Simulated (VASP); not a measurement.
# ScF3 (P4/mmm) in VASP: further runs

Runs on ScF3. Level: r2SCAN. Tasks: single point.

Program: VASP 6.6.1. These are calculated values, not measurements. Logs are shortened: lines on timing, memory, paths and dates and some standing lists are left out, and cuts for length are marked.

## (1) The cell of the first run

The structure is tetragonal, space group P4/mmm (No. 123). Conventional cell: a = 4.113 Å, b = 4.113 Å, c = 3.912 Å, α = 90.00°, β = 90.00°, γ = 90.00°. Within 2.6 Å of Sc (site symmetry 4/mmm) lie 6 F at 1.96 to 2.06 Å. Within 2.7 Å of F (site symmetry mmm) lie 2 Sc at 2.06 Å. Within 2.6 Å of F (site symmetry 4/mmm) lie 2 Sc at 1.96 Å.

## (2) Single point, r2SCAN (strain +0.025 along x and y, -0.025 along z)

Contents of POSCAR:

```
ScF3
1.0
    4.1127612500      0.0000000000      0.0000000000
    0.0000000000      4.1127612500      0.0000000000
    0.0000000000      0.0000000000      3.9121387500
Sc F
1 3
Direct
    0.0000000000      0.0000000000      0.0000000000
    0.5000000000      0.0000000000      0.0000000000
    0.0000000000      0.5000000000      0.0000000000
    0.0000000000      0.0000000000      0.5000000000
```

Contents of INCAR.step1:

```
SYSTEM = ScF3
ALGO     = Normal         ! electronic algorithm
EDIFF    = 1E-4           ! SCF threshold, eV
ENCUT    = 520            ! plane-wave cutoff, eV
GGA      = PE             ! functional
ISMEAR   = 0              ! smearing method
LASPH    = .TRUE.         ! aspherical terms in the spheres
LCHARG   = .FALSE.        ! write CHGCAR
LREAL    = .FALSE.        ! projectors in reciprocal space
LWAVE    = .TRUE.         ! write WAVECAR
NBANDS   = 24             ! bands
NELM     = 60             ! most SCF steps
PREC     = Accurate       ! precision mode
SIGMA    = 0.05           ! smearing width, eV
```

Contents of INCAR.step2:

```
SYSTEM = ScF3
ALGO     = Normal         ! electronic algorithm
EDIFF    = 1E-6           ! SCF threshold, eV
ENCUT    = 520            ! plane-wave cutoff, eV
ISIF     = 2              ! what is computed and relaxed
ISMEAR   = 0              ! smearing method
ISTART   = 1            
LASPH    = .TRUE.         ! aspherical terms in the spheres
LCHARG   = .FALSE.        ! write CHGCAR
LMIXTAU  = .TRUE.       
LREAL    = .FALSE.        ! projectors in reciprocal space
LWAVE    = .FALSE.        ! write WAVECAR
METAGGA  = R2SCAN         ! meta-GGA
NBANDS   = 24             ! bands
NELM     = 60             ! most SCF steps
PREC     = Accurate       ! precision mode
SIGMA    = 0.05           ! smearing width, eV
```

Contents of KPOINTS:

```
k-points
0
G
  6 6 6
  0 0 0
```

Potentials or basis: VASP PAW PBE potentials, release 64 (Sc_sv, F).

On the command line:

```console
$ cat potpaw_PBE.64/Sc_sv/POTCAR potpaw_PBE.64/F/POTCAR > POTCAR
$ cp INCAR.step1 INCAR
$ mpirun -np 1 vasp_std > vasp.out
$ cp INCAR.step2 INCAR
$ mpirun -np 1 vasp_std > vasp.out
```

OUTCAR:

```text
SYSTEM = ScF3
   EDIFF = 1E-6
   ENCUT = 520
   ISIF = 2
   ISMEAR = 0
   ISTART = 1
   LASPH = .TRUE.
   LREAL = .FALSE.
   METAGGA = R2SCAN
   NELM = 60
   PREC = Accurate

 ion  position               nearest neighbor table
   1  0.000  0.000  0.000-   4 1.96   4 1.96   2 2.06   3 2.06   3 2.06   2 2.06
   2  0.500  0.000  0.000-   1 2.06   1 2.06
   3  0.000  0.500  0.000-   1 2.06   1 2.06
   4  0.000  0.000  0.500-   1 1.96   1 1.96

  LATTYP: Found a simple tetragonal cell.
 ALAT       =     4.1127612500
 C/A-ratio  =     0.9512195122

  Lattice vectors:

 A1 = (   4.1127612500,   0.0000000000,   0.0000000000)
 A2 = (   0.0000000000,   4.1127612500,   0.0000000000)
 A3 = (   0.0000000000,   0.0000000000,   3.9121387500)

Analysis of symmetry for initial positions (statically):
=====================================================================
 Subroutine PRICEL returns:
 Original cell was already a primitive cell.

 Routine SETGRP: Setting up the symmetry group for a
 simple tetragonal supercell.

 Subroutine GETGRP returns: Found 16 space group operations
 (whereof 16 operations were pure point group operations)
 out of a pool of 16 trial point group operations.

The static configuration has the point symmetry D_4h.

Analysis of symmetry for dynamics (positions and initial velocities):
=====================================================================
 Subroutine PRICEL returns:
 Original cell was already a primitive cell.

 Routine SETGRP: Setting up the symmetry group for a
 simple tetragonal supercell.

 Subroutine GETGRP returns: Found 16 space group operations
 (whereof 16 operations were pure point group operations)
 out of a pool of 16 trial point group operations.

The dynamic configuration has the point symmetry D_4h.

 Subroutine INISYM returns: Found 16 space group operations
 (whereof 16 operations are pure point group operations),
 and found     1 'primitive' translations

----------------------------------------------------------------------------------------

                                     Primitive cell

  volume of cell :      66.1731

  direct lattice vectors                    reciprocal lattice vectors
     4.112761250  0.000000000  0.000000000     0.243145648  0.000000000  0.000000000
     0.000000000  4.112761250  0.000000000     0.000000000  0.243145648  0.000000000
[... 89 lines left out ...]
   EDIFF  = 0.1E-05   stopping-criterion for ELM
   LREAL  =      F    real-space projection
   EDIFFG = 0.1E-04   stopping-criterion for IOM
   NSW    =      0    number of steps for IOM
   IBRION =     -1    ionic relax: 0-MD 1-quasi-New 2-CG
   NFREE  =      0    steps in history (QN), initial steepest desc. (CG)
   ISIF   =      2    stress and relaxation
   ISYM   =      2    0-nonsym 1-usesym 2-fastsym
   POTIM  = 0.5000    time-step for ionic-motion
   TEBEG  =    0.0;   TEEND  =   0.0 temperature during run
   PSTRESS=    0.0 pullay stress
   NELECT =      32.0000    total number of electrons
   NUPDOWN=      -1.0000    fix difference up-down
   EMIN   =  10.00;   EMAX   =-10.00  energy-range for DOS
   EFERMI =   0.00;   METHOD = LEGACY
   ISMEAR =     0;   SIGMA  =   0.05  broadening in eV -4-tet -1-fermi 0-gaus
   EFERMI_NEDOS =   21; number of points for ismear=-14 and -15
   IALGO  =     38    algorithm
   IMIX   =      4    mixing-type and parameters
     AMIX     =   0.40;   BMIX     =  1.00
     AMIX_MAG =   1.60;   BMIX_MAG =  1.00
  volume/ion in A,a.u.               =      16.54       111.64
  Fermi-wavevector in a.u.,A,eV,Ry     =   1.284984  2.428268 22.465723  1.651184
  Thomas-Fermi vector in A             =   2.417145
   LORBIT       =      0    0 simple, 1 ext, 2 COOP (PROOUT), +10 PAW based schemes
   METAGGA = R2SCAN    functional components
   LHFCALC =     F    Hartree Fock is set to
   AEXX    =    0.0000 exact exchange contribution
   IVDW    =     0    specifies the selected vdW correction
   LEPSILON=     F    determine dielectric tensor
   LRPA    =     F    only Hartree local field effects (RPA)
 non-spin polarized calculation
 Gauss-broadening in eV      SIGMA  =   0.05
  energy-cutoff  :      520.00
  volume of cell :       66.17
 maximum number of plane-waves:      1800
 NGX is ok and might be reduce to    32
   NGX = 15   NGY = 15   NGZ = 15

 number of electron      32.0000012 magnetization

 Free energy of the ion-electron system (eV)
  ---------------------------------------------------
  ext. energy  EPLUGINS =         0.00000000
  ---------------------------------------------------
  free energy    TOTEN  =       -37.54566636 eV

  energy without entropy =      -37.54566636  energy(sigma->0) =      -37.54566636

 E-fermi :  -3.6151     XC(G=0):  -8.5419

 val. band max:       -4.0094735531   @ k =   0.5000   0.5000   0.5000
 cond. band min:       2.7664633288   @ k =   0.0000   0.0000   0.0000
 fundamental gap:      6.7759368819
 Fermi energy:        -3.6151422967

 k-point     1 :       0.0000    0.0000    0.0000
  band No.  band energies     occupation
      1     -51.8959      2.00000
      2     -29.6629      2.00000
      3     -29.5357      2.00000
      4     -29.5357      2.00000
      5     -25.7345      2.00000
      6     -24.9670      2.00000
[... 637 lines left out ...]
     23       8.9911      0.00000
     24      10.9446      0.00000

 [... further k-points ...]

------------------------ aborting loop because EDIFF is reached ----------------------------------------

  FORCE on cell =-STRESS in cart. coord.  units (eV):
  Direction    XX          YY          ZZ          XY          YZ          ZX
  --------------------------------------------------------------------------------------
  -------------------------------------------------------------------------------------
  Total       -1.6349959     -1.6349959      3.6380713      0.0000000      0.0000000      0.0000000
  in kB      -39.5863991    -39.5863991     88.0847133      0.0000000      0.0000000      0.0000000
  external PRESSURE =       2.9706383 kB  Pullay stress =       0.0000000 kB

 VOLUME and BASIS-vectors are now :
 -----------------------------------------------------------------------------
  energy-cutoff  :      520.00
  volume of cell :       66.17
      direct lattice vectors                 reciprocal lattice vectors
     4.112761250  0.000000000  0.000000000     0.243145648  0.000000000  0.000000000
     0.000000000  4.112761250  0.000000000     0.000000000  0.243145648  0.000000000
     0.000000000  0.000000000  3.912138750     0.000000000  0.000000000  0.255614656

 POSITION                                       TOTAL-FORCE (eV/Angst)
 -----------------------------------------------------------------------------------
      0.00000      0.00000      0.00000         0.000000      0.000000      0.000000
      2.05638      0.00000      0.00000         0.000000      0.000000      0.000000
      0.00000      2.05638      0.00000         0.000000      0.000000      0.000000
      0.00000      0.00000      1.95607         0.000000      0.000000      0.000000
 -----------------------------------------------------------------------------------
    total drift:                                0.000000      0.000000     -0.000000

  FREE ENERGIE OF THE ION-ELECTRON SYSTEM (eV)
  ---------------------------------------------------
  free  energy   TOTEN  =       -37.5456663577 eV

  energy  without entropy=      -37.5456663577  energy(sigma->0) =      -37.54566636
```

OUTCAR.step1:

```text
SYSTEM = ScF3
   EDIFF = 1E-4
   ENCUT = 520
   GGA = PE
   ISMEAR = 0
   LASPH = .TRUE.
   LREAL = .FALSE.
   NELM = 60
[... 876 lines left out ...]
      2.05638      0.00000      0.00000         0.000000      0.000000      0.000000
      0.00000      2.05638      0.00000         0.000000      0.000000      0.000000
      0.00000      0.00000      1.95607         0.000000      0.000000      0.000000
 -----------------------------------------------------------------------------------
    total drift:                                0.000000      0.000000     -0.000000

  FREE ENERGIE OF THE ION-ELECTRON SYSTEM (eV)
  ---------------------------------------------------
  free  energy   TOTEN  =       -27.4569552356 eV

  energy  without entropy=      -27.4569552356  energy(sigma->0) =      -27.45695524
```

Wall time 84 s (1 thread of Intel Xeon Platinum 8559C (Emerald Rapids), shared host); peak memory 0.21 GiB.

Results:

```
Free energy            : -37.5457 eV
Pressure               : 0.3 GPa
Band gap on the k mesh : 6.78 eV (least direct gap 7.28 eV)
```

Stress tensor (GPa, compression positive):
```
-3.96  0.00  0.00
 0.00 -3.96  0.00
 0.00  0.00  8.81
```

Caveat: the cell differs from its parent crystal (strain +0.025 along x and y, -0.025 along z); the PAW data sets were made with another functional, which shifts forces and pressure a little. A k mesh can miss the band edges.

## (3) Single point, r2SCAN (strain +0.000 along x and y, +0.050 along z)

Contents of POSCAR:

```
ScF3
1.0
    4.0124500000      0.0000000000      0.0000000000
    0.0000000000      4.0124500000      0.0000000000
    0.0000000000      0.0000000000      4.2130725000
Sc F
1 3
Direct
    0.0000000000      0.0000000000      0.0000000000
    0.5000000000      0.0000000000      0.0000000000
    0.0000000000      0.5000000000      0.0000000000
    0.0000000000      0.0000000000      0.5000000000
```

Contents of INCAR.step1:

```
PREC     = Accurate       # precision mode
ENCUT    = 520            # plane-wave cutoff, eV
ISMEAR   = 0              # smearing method
SIGMA    = 0.05           # smearing width, eV
LREAL    = F              # projectors in reciprocal space
LASPH    = T              # aspherical terms in the spheres
NELM     = 100            # most SCF steps
NBANDS   = 24             # bands
GGA      = PE             # functional
ALGO     = Normal         # electronic algorithm
EDIFF    = 1E-4           # SCF threshold, eV
LWAVE    = T              # write WAVECAR
LCHARG   = F              # write CHGCAR
```

Contents of INCAR.step2:

```
PREC     = Accurate       # precision mode
ENCUT    = 520            # plane-wave cutoff, eV
EDIFF    = 1E-6           # SCF threshold, eV
ISMEAR   = 0              # smearing method
SIGMA    = 0.05           # smearing width, eV
LREAL    = F              # projectors in reciprocal space
LASPH    = T              # aspherical terms in the spheres
NELM     = 100            # most SCF steps
ALGO     = Normal         # electronic algorithm
ISIF     = 2              # what is computed and relaxed
LWAVE    = F              # write WAVECAR
LCHARG   = F              # write CHGCAR
METAGGA  = R2SCAN         # meta-GGA
LMIXTAU  = T            
NBANDS   = 24             # bands
ISTART   = 1
```

Contents of KPOINTS:

```
regular mesh
0
Gamma
  6 6 6
```

Potentials or basis: VASP PAW PBE potentials, release 64 (Sc_sv, F).

On the command line:

```console
$ cat potpaw_PBE.64/Sc_sv/POTCAR potpaw_PBE.64/F/POTCAR > POTCAR
$ cp INCAR.step1 INCAR
$ mpirun -np 1 vasp_std > vasp.out
$ cp INCAR.step2 INCAR
$ mpirun -np 1 vasp_std > vasp.out
```

Run time: 96 s. Hardware: 1 thread of Intel Xeon Platinum 8559C (Emerald Rapids), shared host; peak memory 0.2 GiB.

It converged, with:

```yaml
Free_energy: -37.5501 eV
Pressure: -2.1 GPa
Band_gap_on_the_k_mesh: 6.67 eV (least direct gap 6.97 eV)
```

Stress tensor (GPa, compression positive):
```
 1.30  0.00  0.00
 0.00  1.30  0.00
 0.00  0.00 -8.78
```

Levels at points of the mesh, in eV from the valence-band top:
```
           k point  band 13  band 14  band 15  band 16  band 17  band 18  band 19  band 20
(0.00, 0.00, 0.00)    -0.86    -0.60    -0.30    -0.30     6.67     6.68     6.68     7.89
(0.50, 0.00, 0.00)    -1.33    -0.68    -0.52    -0.29     6.72     7.53     7.55     8.05
(0.50, 0.50, 0.00)    -1.13    -0.57    -0.57    -0.32     7.59     7.59     8.20     8.58
(0.00, 0.00, 0.50)    -0.85    -0.85    -0.66    -0.66     6.69     7.32     7.32     8.28
(0.50, 0.00, 0.50)    -1.24    -1.21    -0.64    -0.01     7.36     7.56     8.02     8.87
(0.50, 0.50, 0.50)    -2.09    -0.31     0.00     0.00     8.07     8.07     8.23    10.50
```

Caveat: the cell differs from its parent crystal (strain +0.000 along x and y, +0.050 along z); the PAW data sets were made with another functional, which shifts forces and pressure a little. A k mesh can miss the band edges.

[end of part 1 of 2]
